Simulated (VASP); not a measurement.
Input of a VASP 6.6.1 run:

Contents of INCAR:

```
SYSTEM = Sc8Pt7
PREC     = Accurate       ! precision mode
ENCUT    = 520            ! plane-wave cutoff, eV
EDIFF    = 1E-6           ! SCF threshold, eV
ISMEAR   = 1              ! smearing method
SIGMA    = 0.15           ! smearing width, eV
LREAL    = Auto         
LASPH    = .True.         ! aspherical terms in the spheres
NELM     = 100            ! most SCF steps
ALGO     = Fast           ! electronic algorithm
ISIF     = 2              ! what is computed and relaxed
LWAVE    = .False.        ! write WAVECAR
LCHARG   = .False.        ! write CHGCAR
GGA      = PE             ! functional
NBANDS   = 92             ! bands
```

KPOINTS

```
regular mesh
0
Gamma
  2 2 2
  0 0 0
```

Contents of POSCAR:

```
Sc8Pt7
1.0
    6.5570800000      0.0000000000      0.0000000000
    0.0000000000      6.5570800000      0.0000000000
    0.0000000000      0.0000000000      6.5570800000
Pt Sc
7 8
Direct
   -0.0148977899     -0.0005653431      0.0059169630
    0.0050911381      0.0308495550      0.5035375503
    0.0175062680      0.5005441446     -0.0068108060
   -0.0036946324      0.4713495946      0.4948390137
    0.5006954315     -0.2495321088     -0.0008160645
    0.5075879812     -0.0005540576      0.4837400184
    0.4945448279      0.5005310291      0.5158384525
    0.2518773600      0.2505670207      0.2489190310
    0.2526592630      0.2496718051      0.7511585950
    0.2299189578      0.7504648411      0.2704658171
    0.2298968443      0.7522543571      0.7283873309
    0.7493260720      0.2513054591      0.2478008504
    0.7504160388      0.2505795263      0.7503507659
    0.7715977234      0.7485324260      0.2700816522
    0.7719544370      0.7504216816      0.7283844333
```

Potentials or basis: VASP PAW PBE potentials, release 64 (Pt, Sc_sv).

Launch:

```sh
$ cat potpaw_PBE.64/Pt/POTCAR potpaw_PBE.64/Sc_sv/POTCAR > POTCAR
$ mpirun -np 1 vasp_std > vasp.out
```

(1) Predict the largest force.

(2) Predict the band gap on the k mesh.

(3) Estimate the pressure.

Results:

(1) 0.033 eV/Å.

(2) none (metal or under the smearing width).

(3) 5.9 GPa.

Caveat: the k mesh is coarse (spacing up to 0.48 Å⁻¹), so the values aren't converged.

Timing: the PBE single point behind this (15 atoms in its input) took 5.7 min on one MPI rank of AMD EPYC 9R45 (Zen 5). The host was shared with other jobs, which can slow a run.
